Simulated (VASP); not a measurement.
# BaPbO3 (Imma) in VASP: electric field gradients with LDA

Aim: the electric field gradients of BaPbO3 with LDA.

Everything below comes from runs of VASP 6.6.1. Logs are shortened: lines on timing, memory, paths and dates and some standing lists are left out, and cuts for length are marked.

### 1 The cell of the first run

It takes space group Imma (No. 74, orthorhombic). The conventional cell has a = 6.007 Å, b = 8.476 Å, c = 6.063 Å, α = 90.00°, β = 90.00°, γ = 90.00°. Ba (site symmetry mm2) has 12 O at 2.72 to 3.34 Å and 8 Pb at 3.68 to 3.72 Å within 3.8 Å. Within 2.8 Å of Pb (site symmetry 2/m) lie 6 O at 2.14 to 2.15 Å. O (site symmetry 2) has 2 Pb at 2.15 Å and 4 Ba at 2.82 to 3.21 Å and 8 O at 3.00 to 3.08 Å within 3.3 Å. O (site symmetry mm2) has 2 Pb at 2.14 Å and 1 Ba at 2.72 Å within 2.8 Å.

### 2 Electric field gradients, LDA

Input file INCAR:

```
  ALGO = Normal
  EDIFF = 1E-8
  ENCUT = 520
  GGA = CA
  ISIF = 2
  ISMEAR = -1
  KPAR = 4
  LASPH = True
  LCHARG = False
  LEFG = True
  LREAL = False
  LWAVE = False
  NBANDS = 53
  NELM = 60
  PREC = Accurate
  SIGMA = 0.05
```

Input file KPOINTS:

```
k-points
0
Gamma
  9 9 9
```

Input file POSCAR:

```
BaPbO3
1.0
   -3.0035000000      4.2380000000      3.0315000000
    3.0035000000     -4.2380000000      3.0315000000
    3.0035000000      4.2380000000     -3.0315000000
Ba Pb O
2 2 6
Direct
    0.2467000000      0.9967000000      0.2500000000
    0.7533000000      0.0033000000      0.7500000000
    0.5000000000      0.5000000000      0.0000000000
    0.0000000000      0.5000000000      0.5000000000
    0.2187000000      0.5000000000      0.2187000000
    0.7813000000      0.0000000000      0.2813000000
    0.7813000000      0.5000000000      0.7813000000
    0.2187000000      0.0000000000      0.7187000000
    0.6953000000      0.4453000000      0.2500000000
    0.3047000000      0.5547000000      0.7500000000
```

Potentials or basis: VASP PAW LDA potentials, release 64 (Ba_sv, Pb_d, O).

Command:

```
$ cat potpaw_LDA.64/Ba_sv/POTCAR potpaw_LDA.64/Pb_d/POTCAR potpaw_LDA.64/O/POTCAR > POTCAR
$ mpirun -np 4 vasp_std > vasp.out
```

OUTCAR:

```text
EDIFF = 1E-8
   ENCUT = 520
   GGA = CA
   ISIF = 2
   ISMEAR = -1
   LASPH = True
   LREAL = False
   NELM = 60
   PREC = Accurate

 ion  position               nearest neighbor table
   1  0.247  0.997  0.250-   9 2.72   6 2.82   7 2.82   8 2.82   5 2.82  10 3.02  10 3.02   5 3.21
                             8 3.21   7 3.21   6 3.21   9 3.34   4 3.68   3 3.68   3 3.68   4 3.68
   2  0.753  0.003  0.750-  10 2.72   8 2.82   7 2.82   5 2.82   6 2.82   9 3.02   9 3.02   7 3.21
                             6 3.21   5 3.21   8 3.21  10 3.34   3 3.68   3 3.68   4 3.68   4 3.68
   3  0.500  0.500  0.000-   9 2.14  10 2.14   7 2.15   5 2.15   6 2.15   8 2.15   2 3.68   1 3.68
                             2 3.68   1 3.68   1 3.68   2 3.68   1 3.72   2 3.72
   4  0.000  0.500  0.500-   9 2.14  10 2.14   8 2.15   5 2.15   7 2.15   6 2.15   2 3.68   2 3.68
                             1 3.68   1 3.68   1 3.68   2 3.68   2 3.72   1 3.72
   5  0.219  0.500  0.219-   3 2.15   4 2.15   1 2.82   2 2.82   2 3.21   1 3.21
   6  0.781  0.000  0.281-   4 2.15   3 2.15   1 2.82   2 2.82   2 3.21   1 3.21
   7  0.781  0.500  0.781-   3 2.15   4 2.15   1 2.82   2 2.82   2 3.21   1 3.21
   8  0.219  0.000  0.719-   3 2.15   4 2.15   2 2.82   1 2.82   1 3.21   2 3.21
   9  0.695  0.445  0.250-   3 2.14   4 2.14   1 2.72   2 3.02   2 3.02   1 3.34
  10  0.305  0.555  0.750-   3 2.14   4 2.14   2 2.72   1 3.02   1 3.02   2 3.34

  LATTYP: Found a body centered orthorhombic cell.
 ALAT       =     6.0070000000
 B/A-ratio  =     1.0093224571
 C/A-ratio  =     1.4110204761

  Lattice vectors:

 A1 = (   3.0035000000,  -4.2380000000,  -3.0315000000)
 A2 = (  -3.0035000000,  -4.2380000000,   3.0315000000)
 A3 = (  -3.0035000000,   4.2380000000,  -3.0315000000)

Analysis of symmetry for initial positions (statically):
=====================================================================
 Subroutine PRICEL returns:
 Original cell was already a primitive cell.

 Routine SETGRP: Setting up the symmetry group for a
 body centered orthorhombic supercell.

 Subroutine GETGRP returns: Found  8 space group operations
 (whereof  4 operations were pure point group operations)
 out of a pool of  8 trial point group operations.

The static configuration has the point symmetry C_2h.
 The point group associated with its full space group is D_2h.

Analysis of symmetry for dynamics (positions and initial velocities):
=====================================================================
 Subroutine PRICEL returns:
 Original cell was already a primitive cell.

 Routine SETGRP: Setting up the symmetry group for a
 body centered orthorhombic supercell.

 Subroutine GETGRP returns: Found  8 space group operations
 (whereof  4 operations were pure point group operations)
 out of a pool of  8 trial point group operations.

The dynamic configuration has the point symmetry C_2h.
 The point group associated with its full space group is D_2h.

 Subroutine INISYM returns: Found  8 space group operations
 (whereof  4 operations are pure point group operations),
 and found     1 'primitive' translations

----------------------------------------------------------------------------------------

                                     Primitive cell

  volume of cell :     154.3498

  direct lattice vectors                    reciprocal lattice vectors
    -3.003500000  4.238000000  3.031500000     0.000000000  0.117980179  0.164934851
     3.003500000 -4.238000000  3.031500000     0.166472449  0.000000000  0.164934851
     3.003500000  4.238000000 -3.031500000     0.166472449  0.117980179  0.000000000

  length of vectors
     6.014287032  6.014287032  6.014287032     0.202787642  0.234342871  0.204040189

  position of ions in fractional coordinates (direct lattice)
     0.246700000  0.996700000  0.250000000
     0.753300000  0.003300000  0.750000000
     0.500000000  0.500000000  0.000000000
     0.000000000  0.500000000  0.500000000
     0.218700000  0.500000000  0.218700000
     0.781300000  0.000000000  0.281300000
     0.781300000  0.500000000  0.781300000
     0.218700000  0.000000000  0.718700000
     0.695300000  0.445300000  0.250000000
     0.304700000  0.554700000  0.750000000

  ion indices of the primitive-cell ions
   primitive index   ion index
[... 98 lines left out ...]
   EFERMI_NEDOS =   21; number of points for ismear=-14 and -15
   IALGO  =     38    algorithm
   IMIX   =      4    mixing-type and parameters
     AMIX     =   0.40;   BMIX     =  1.00
     AMIX_MAG =   1.60;   BMIX_MAG =  1.00
  volume/ion in A,a.u.               =      15.43       104.16
  Fermi-wavevector in a.u.,A,eV,Ry     =   1.336593  2.525795 24.306551  1.786481
  Thomas-Fermi vector in A             =   2.465208
   LORBIT       =      0    0 simple, 1 ext, 2 COOP (PROOUT), +10 PAW based schemes
   GGA     = CA    functional components
   LHFCALC =     F    Hartree Fock is set to
   AEXX    =    0.0000 exact exchange contribution
   IVDW    =     0    specifies the selected vdW correction
   LEPSILON=     F    determine dielectric tensor
   LRPA    =     F    only Hartree local field effects (RPA)
 non-spin polarized calculation
  energy-cutoff  :      520.00
  volume of cell :      154.35
 maximum number of plane-waves:      4174
 NGX is ok and might be reduce to    48
   NGX = 23   NGY = 23   NGZ = 23

 number of electron      84.0000017 magnetization

 Free energy of the ion-electron system (eV)
  ---------------------------------------------------
  ext. energy  EPLUGINS =         0.00000000
  ---------------------------------------------------
  free energy    TOTEN  =       -65.14763693 eV

  energy without entropy =      -65.14609142  energy(sigma->0) =      -65.14686417

 E-fermi :   3.4861     XC(G=0): -11.1778

 val. band max:        3.3174222865   @ k =   0.0000   0.0000   0.0000
 cond. band min:       3.5099488941   @ k =   0.0000   0.0000   0.0000
 fundamental gap:      0.1925266075
 Fermi energy:         3.4861132254

 k-point     1 :       0.0000    0.0000    0.0000
  band No.  band energies     occupation
      1     -21.5705      2.00000
      2     -21.4414      2.00000
      3     -14.1937      2.00000
      4     -14.1407      2.00000
      5     -13.8411      2.00000
      6     -12.6908      2.00000
[... 1333 lines left out ...]
     52      11.3014      0.00000
     53      11.3220      0.00000

 [... further k-points ...]
[... 5 lines left out ...]
  --------------------------------------------------------------------------------------
  -------------------------------------------------------------------------------------
  Total       -1.0613847     -0.5836452     -0.7943952      0.0000000      0.0000000      0.0000000
  in kB      -11.0173530     -6.0583359     -8.2459566      0.0000000      0.0000000      0.0000000
  external PRESSURE =      -8.4405485 kB  Pullay stress =       0.0000000 kB

 VOLUME and BASIS-vectors are now :
 -----------------------------------------------------------------------------
  energy-cutoff  :      520.00
  volume of cell :      154.35
      direct lattice vectors                 reciprocal lattice vectors
    -3.003500000  4.238000000  3.031500000     0.000000000  0.117980179  0.164934851
     3.003500000 -4.238000000  3.031500000     0.166472449  0.000000000  0.164934851
     3.003500000  4.238000000 -3.031500000     0.166472449  0.117980179  0.000000000

 POSITION                                       TOTAL-FORCE (eV/Angst)
 -----------------------------------------------------------------------------------
      3.00350     -2.11900      3.01149        -0.000000     -0.000000     -0.031877
      0.00000      6.35700      0.02001         0.000000      0.000000      0.031877
      0.00000      0.00000      3.03150         0.000000     -0.000000     -0.000000
      3.00350      0.00000      0.00000         0.000000     -0.000000     -0.000000
      1.50175     -0.26530      1.51575        -0.000000     -0.087383     -0.000000
     -1.50175      4.50330      1.51575         0.000000      0.087383     -0.000000
      1.50175      4.50330      1.51575         0.000000      0.087383     -0.000000
      1.50175      3.97270     -1.51575        -0.000000     -0.087383     -0.000000
     -0.00000      2.11900      2.69985        -0.000000      0.000000     -0.169704
      3.00350      2.11900      0.33165         0.000000     -0.000000      0.169704
 -----------------------------------------------------------------------------------
    total drift:                               -0.000000     -0.000000      0.000000

  FREE ENERGIE OF THE ION-ELECTRON SYSTEM (eV)
  ---------------------------------------------------
  free  energy   TOTEN  =       -65.1476369284 eV

  energy  without entropy=      -65.1460914185  energy(sigma->0) =      -65.14686417

 Electric field gradients (V/A^2)
---------------------------------------------------------------------
 ion       V_xx      V_yy      V_zz      V_xy      V_xz      V_yz
---------------------------------------------------------------------
   1       7.466    32.789   -40.254     0.000    -0.000     0.000
   2       7.466    32.789   -40.254     0.000    -0.000     0.000
   3      13.950    -7.726    -6.224    -0.001    -0.001    -7.086
   4      13.950    -7.726    -6.224    -0.001    -0.001     7.083
   5      24.297   -56.212    31.915     0.003   -93.657     0.003
   6      24.297   -56.212    31.915     0.003    93.664     0.003
   7      24.297   -56.212    31.915     0.003   -93.657     0.003
   8      24.297   -56.212    31.915     0.003    93.664     0.003
   9     -64.526   120.817   -56.291     0.002     0.001     0.001
  10     -64.526   120.817   -56.291     0.002     0.001     0.001
---------------------------------------------------------------------

 Electric field gradients after diagonalization (V/A^2)
 (convention: |V_zz| > |V_xx| > |V_yy|)
----------------------------------------------------------------------
 ion       V_xx      V_yy      V_zz     asymmetry (V_yy - V_xx)/ V_zz
----------------------------------------------------------------------
   1      32.789     7.466   -40.254       0.629
   2      32.789     7.466   -40.254       0.629
   3      13.950     0.150   -14.101       0.979
   4      13.950     0.148   -14.098       0.979
   5     -65.628   -56.212   121.840       0.077
   6     -65.636   -56.212   121.848       0.077
   7     -65.628   -56.212   121.840       0.077
   8     -65.636   -56.212   121.848       0.077
   9     -64.526   -56.291   120.817       0.068
  10     -64.526   -56.291   120.817       0.068
----------------------------------------------------------------------

           NMR quadrupolar parameters

 Cq : quadrupolar parameter    Cq=e*Q*V_zz/h
 eta: asymmetry parameters     (V_yy - V_xx)/ V_zz
 Q  : nuclear electric quadrupole moment in mb (millibarn)
----------------------------------------------------------------------
 ion       Cq(MHz)       eta       Q (mb)
----------------------------------------------------------------------
   1      -0.097       0.629       1.000
   2      -0.097       0.629       1.000
   3      -0.034       0.979       1.000
   4      -0.034       0.979       1.000
   5       0.295       0.077       1.000
   6       0.295       0.077       1.000
   7       0.295       0.077       1.000
   8       0.295       0.077       1.000
   9       0.292       0.068       1.000
  10       0.292       0.068       1.000
----------------------------------------------------------------------
```

It took 7.7 min on 4 MPI ranks of Intel Xeon Platinum 8375C at 2.90GHz (Ice Lake), shared host; peak memory 0.85 GiB.

Results:

```
Free energy                             : -65.1476 eV
Pressure                                : -0.8 GPa
Largest force                           : 0.170 eV/Å
Band gap on the k mesh                  : 0.19 eV
Largest electric field gradient by atom : Ba -40.3; Pb -14.1; O +121.8, +120.8 (each value once) V/Å²
```

Forces on the atoms (eV/Å):
```
Ba   0.000  0.000 -0.032
Ba   0.000  0.000  0.032
Pb   0.000  0.000  0.000
Pb   0.000  0.000  0.000
O    0.000 -0.087  0.000
O    0.000  0.087  0.000
O    0.000  0.087  0.000
O    0.000 -0.087  0.000
O    0.000  0.000 -0.170
O    0.000  0.000  0.170
```

Stress tensor (GPa, compression positive):
```
-1.10  0.00  0.00
 0.00 -0.61  0.00
 0.00  0.00 -0.82
```

Levels at points of the mesh, in eV from the valence-band top:
```tsv
k point	band 40	band 41	band 42	band 43	band 44	band 45
(0.00, 0.00, 0.00)	-0.20	-0.10	0.00	0.19	4.73	4.87
```

Electric field gradients, principal values (V/Å²):
```csv
atom,least,middle,greatest (by size)
1 Ba,7.466,32.789,-40.254
2 Ba,7.466,32.789,-40.254
3 Pb,0.150,13.950,-14.101
4 Pb,0.148,13.950,-14.098
5 O,-56.212,-65.628,121.840
6 O,-56.212,-65.636,121.848
7 O,-56.212,-65.628,121.840
8 O,-56.212,-65.636,121.848
9 O,-56.291,-64.526,120.817
10 O,-56.291,-64.526,120.817
```

Caveat: without QUAD_EFG the Cq values of the log hold for a quadrupole moment of 1 mb, not for the nuclei; spin-orbit coupling is left out, which moves the levels of the heavy elements. A k mesh can miss the band edges.
